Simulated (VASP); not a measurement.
**A VASP 6.6.1 single-point calculation on H4C**

INCAR

```
NSW = 0
LASPH = .TRUE.
ENCUT = 520
PREC = Accurate
LREAL = .FALSE.
IBRION = -1
NBANDS = 12
EDIFF = 1E-7
ISIF = 2
GGA = PE
LWAVE = .FALSE.
NELM = 90
LCHARG = .FALSE.
ISMEAR = -1
SIGMA = 0.02
```

KPOINTS

```
KPOINTS created by Atomic Simulation Environment
0
Gamma
12 12 12
0 0 0
```

POSCAR

```
H  C
 1.0000000000000000
    -2.3304054661000002    2.2526877391000002    2.2526877391000002
     2.3304054661000002   -2.2526877391000002    2.2526877391000002
     2.3304054661000002    2.2526877391000002   -2.2526877391000002
 H   C
   4   1
Cartesian
  1.7018063760994666  1.6239127951939147 -1.6239127951939147
 -1.7018063760994666  1.6239127951939147  1.6239127951939147
  1.7018063760994664 -1.6239127951939145  1.6239127951939145
  0.6285990900005339  0.6287749439060856  0.6287749439060857
 -0.0000000000000000 -0.0000000000000000  0.0000000000000000
```

The recommended PBE PAW datasets give the neutral cell 8 valence electrons.

Command

```
mpirun -np 1 vasp_std
```

**Question.** How does this run end, and what does it give?

**Answer.** It converged. Results: gap between bands v and c on the k mesh 7.90 eV; least direct gap on the k mesh 7.90 eV; pressure 1.6 GPa; largest force 0.21 eV/Å. Band v is the last that the valence electrons fill when counted band by band, and c is the next.

OSZICAR

```
N       E                     dE             d eps       ncg     rms          rms(c)
DAV:   1     0.172581082274E+01    0.17258E+01   -0.33610E+03  3920   0.541E+02
DAV:   2    -0.256589566010E+02   -0.27385E+02   -0.26444E+02  4780   0.101E+02
DAV:   3    -0.272050985607E+02   -0.15461E+01   -0.15433E+01  4928   0.227E+01
DAV:   4    -0.272184488958E+02   -0.13350E-01   -0.13349E-01  4564   0.258E+00
DAV:   5    -0.272185521158E+02   -0.10322E-03   -0.10322E-03  5240   0.211E-01    0.878E+00
DAV:   6    -0.244232011857E+02    0.27954E+01   -0.74186E+00  4408   0.114E+01    0.430E+00
DAV:   7    -0.240962642295E+02    0.32694E+00   -0.86392E-01  4656   0.451E+00    0.228E+00
DAV:   8    -0.240363693117E+02    0.59895E-01   -0.10275E-01  4472   0.185E+00    0.244E-01
DAV:   9    -0.240374291083E+02   -0.10598E-02   -0.28906E-03  4708   0.301E-01    0.138E-01
DAV:  10    -0.240387405299E+02   -0.13114E-02   -0.10675E-03  4032   0.225E-01    0.303E-02
DAV:  11    -0.240387668558E+02   -0.26326E-04   -0.73765E-05  4820   0.515E-02    0.736E-03
DAV:  12    -0.240387719776E+02   -0.51218E-05   -0.72157E-06  4300   0.177E-02    0.407E-03
DAV:  13    -0.240387716865E+02    0.29111E-06   -0.87548E-07  4980   0.412E-03    0.572E-04
DAV:  14    -0.240387716228E+02    0.63722E-07   -0.33132E-08  3776   0.133E-03
   1 F= -.24038772E+02 E0= -.24038772E+02  d E =-.221679E-11
```

On sound settings PBE gives a gap of 7.90 eV on its mesh and a pressure of 1.6 GPa for the intended cell.

The VASP run behind this (5 atoms in its input) needed 65 s of wall time on one MPI rank of Intel Xeon Platinum 8488C. The host was shared with other jobs.
